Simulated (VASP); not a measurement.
# ZnCo3C (Pm-3m) in VASP: a series of runs, part 2 of 2

VASP 6.6.1. The steps go on from the part before.

## (3) Single point, PBEsol, collinear spin, ferromagnetic start

This run uses another cell than the first one, of 10.61 Å³/atom.

INCAR

```
ALGO = Normal
EDIFF = 1E-7
ENCUT = 520
GGA = PS
ISIF = 2
ISMEAR = -1
ISPIN = 2
LASPH = True
LCHARG = True
LELF = True
LMAXMIX = 4
LORBIT = 11
LREAL = False
LVHAR = True
LWAVE = False
MAGMOM = 0 3.2 3.2 3.2 0
NBANDS = 34
NELM = 150
PREC = Accurate
SIGMA = 0.2
```

KPOINTS

```
k-points
0
Gamma
  6 6 6
```

POSCAR

```
ZnCo3C
1.0
    3.7577570326      0.0000000000      0.0000000000
    0.0000000000      3.7577570326      0.0000000000
    0.0000000000      0.0000000000      3.7577570326
Zn Co C
1 3 1
Direct
    0.0000000000      0.0000000000      0.0000000000
    0.0000000000      0.5000000000      0.5000000000
    0.5000000000      0.5000000000      0.0000000000
    0.5000000000      0.0000000000      0.5000000000
    0.5000000000      0.5000000000      0.5000000000
```

Potentials or basis: VASP PAW PBE potentials, release 64 (Zn, Co, C).

Started as:

```bash
> cat potpaw_PBE.64/Zn/POTCAR potpaw_PBE.64/Co/POTCAR potpaw_PBE.64/C/POTCAR > POTCAR
> mpirun -np 1 vasp_std > vasp.out
```

OUTCAR:

```text
EDIFF = 1E-7
   ENCUT = 520
   GGA = PS
   ISIF = 2
   ISMEAR = -1
   ISPIN = 2
   LASPH = True
   LORBIT = 11
   LREAL = False
   NELM = 150
   PREC = Accurate

 ion  position               nearest neighbor table
   1  0.000  0.000  0.000-   2 2.66   3 2.66   4 2.66   2 2.66   4 2.66   2 2.66   3 2.66   2 2.66
                             3 2.66   4 2.66   4 2.66   3 2.66
   2  0.000  0.500  0.500-   5 1.88   5 1.88   4 2.66   1 2.66   1 2.66   3 2.66   1 2.66   4 2.66
                             1 2.66   3 2.66   4 2.66   3 2.66   3 2.66   4 2.66
   3  0.500  0.500  0.000-   5 1.88   5 1.88   4 2.66   1 2.66   2 2.66   4 2.66   2 2.66   1 2.66
                             4 2.66   4 2.66   1 2.66   2 2.66   2 2.66   1 2.66
   4  0.500  0.000  0.500-   5 1.88   5 1.88   3 2.66   1 2.66   1 2.66   3 2.66   2 2.66   3 2.66
                             2 2.66   3 2.66   1 2.66   2 2.66   1 2.66   2 2.66
   5  0.500  0.500  0.500-   2 1.88   3 1.88   4 1.88   3 1.88   4 1.88   2 1.88

  LATTYP: Found a simple cubic cell.
 ALAT       =     3.7577570326

  Lattice vectors:

 A1 = (   3.7577570326,   0.0000000000,   0.0000000000)
 A2 = (   0.0000000000,   3.7577570326,   0.0000000000)
 A3 = (   0.0000000000,   0.0000000000,   3.7577570326)

Analysis of symmetry for initial positions (statically):
=====================================================================
 Subroutine PRICEL returns:
 Original cell was already a primitive cell.

 Routine SETGRP: Setting up the symmetry group for a
 simple cubic supercell.

 Subroutine GETGRP returns: Found 48 space group operations
 (whereof 48 operations were pure point group operations)
 out of a pool of 48 trial point group operations.

The static configuration has the point symmetry O_h .

Analysis of symmetry for dynamics (positions and initial velocities):
=====================================================================
 Subroutine PRICEL returns:
 Original cell was already a primitive cell.

 Routine SETGRP: Setting up the symmetry group for a
 simple cubic supercell.

 Subroutine GETGRP returns: Found 48 space group operations
[... 175 lines left out ...]
 k-point     1 :       0.0000    0.0000    0.0000
  band No.  band energies     occupation
      1      -5.9122      1.00000
      2       0.6675      1.00000
      3       0.8966      1.00000
      4       0.8966      1.00000
      5       1.0817      1.00000
      6       1.0817      1.00000
[... 709 lines left out ...]
     32      21.2928      0.00000
     33      25.2303      0.00000
 Fermi energy:         7.7807302937

 spin component 2

 k-point     1 :       0.0000    0.0000    0.0000
  band No.  band energies     occupation
      1      -5.9122      1.00000
      2       0.6677      1.00000
      3       0.8966      1.00000
      4       0.8966      1.00000
      5       1.0817      1.00000
      6       1.0817      1.00000
[... 709 lines left out ...]
     32      21.2928      0.00000
     33      25.2302      0.00000
 [bands above 33 left out]

------------------------ aborting loop because EDIFF is reached ----------------------------------------

  FORCE on cell =-STRESS in cart. coord.  units (eV):
  Direction    XX          YY          ZZ          XY          YZ          ZX
  --------------------------------------------------------------------------------------
  -------------------------------------------------------------------------------------
  Total       -3.8483699     -3.8483699     -3.8483699      0.0000000      0.0000000     -0.0000000
  in kB     -116.1987100   -116.1987100   -116.1987100      0.0000000      0.0000000     -0.0000000
  external PRESSURE =    -116.1987100 kB  Pullay stress =       0.0000000 kB

 VOLUME and BASIS-vectors are now :
 -----------------------------------------------------------------------------
  energy-cutoff  :      520.00
  volume of cell :       53.06
      direct lattice vectors                 reciprocal lattice vectors
     3.757757033  0.000000000  0.000000000     0.266116194  0.000000000  0.000000000
     0.000000000  3.757757033  0.000000000     0.000000000  0.266116194  0.000000000
     0.000000000  0.000000000  3.757757033     0.000000000  0.000000000  0.266116194

 POSITION                                       TOTAL-FORCE (eV/Angst)
 -----------------------------------------------------------------------------------
      0.00000      0.00000      0.00000         0.000000      0.000000      0.000000
      0.00000      1.87888      1.87888         0.000000      0.000000      0.000000
      1.87888      1.87888      0.00000         0.000000      0.000000      0.000000
      1.87888      0.00000      1.87888         0.000000      0.000000      0.000000
      1.87888      1.87888      1.87888         0.000000      0.000000      0.000000
 -----------------------------------------------------------------------------------
    total drift:                                0.000000      0.000000      0.000000

  FREE ENERGIE OF THE ION-ELECTRON SYSTEM (eV)
  ---------------------------------------------------
  free  energy   TOTEN  =       -34.9905441156 eV

  energy  without entropy=      -34.3017956733  energy(sigma->0) =      -34.64616989

 total charge

# of ion       s       p       d       tot
------------------------------------------
    1        0.569   0.476   9.757  10.803
    2        0.423   0.581   7.434   8.438
    3        0.423   0.581   7.434   8.438
    4        0.423   0.581   7.434   8.438
    5        0.891   1.550   0.000   2.442
--------------------------------------------------
tot          2.730   3.770  32.060  38.559

 magnetization (x)

# of ion       s       p       d       tot
------------------------------------------
    1       -0.000  -0.000   0.000  -0.000
    2       -0.000  -0.000   0.002   0.002
    3       -0.000  -0.000   0.002   0.002
    4       -0.000  -0.000   0.002   0.002
    5       -0.000  -0.000   0.000  -0.000
--------------------------------------------------
tot         -0.000  -0.000   0.005   0.005
```

stdout:

```text
POSCAR found type information on POSCAR ZnCoC
 POSCAR found :  3 types and       5 ions
 scaLAPACK will be used
 -----------------------------------------------------------------------------
|                                                                             |
|                                                                             |
|     You enforced a specific xc type in the INCAR file but a different       |
|     I HOPE YOU KNOW WHAT YOU ARE DOING!                                     |
|                                                                             |
 -----------------------------------------------------------------------------

 LDA part: xc-table for (Slater+PW92), standard interpolation
 POSCAR, INCAR and KPOINTS ok, starting setup
 FFT: planning ... GRIDC
 FFT: planning ... GRID_SOFT
 FFT: planning ... GRID
 WAVECAR not read
 entering main loop
```

Run time: 99 s. Hardware: 1 thread of Oxide Virtual Turin-like, shared host; peak memory 0.17 GiB.

Results:

```yaml
Free_energy: -34.9905 eV
Pressure: -11.6 GPa
Net_moment: 0.00 μB per cell
Valence_electrons_inside_the_program's_atomic_spheres: Zn 10.80; Co 8.44; C 2.44
```

Caveat: the cell stands under tension; the moments typed at the start vanished in this run; the PAW data sets were made with another functional, which shifts forces and pressure a little.
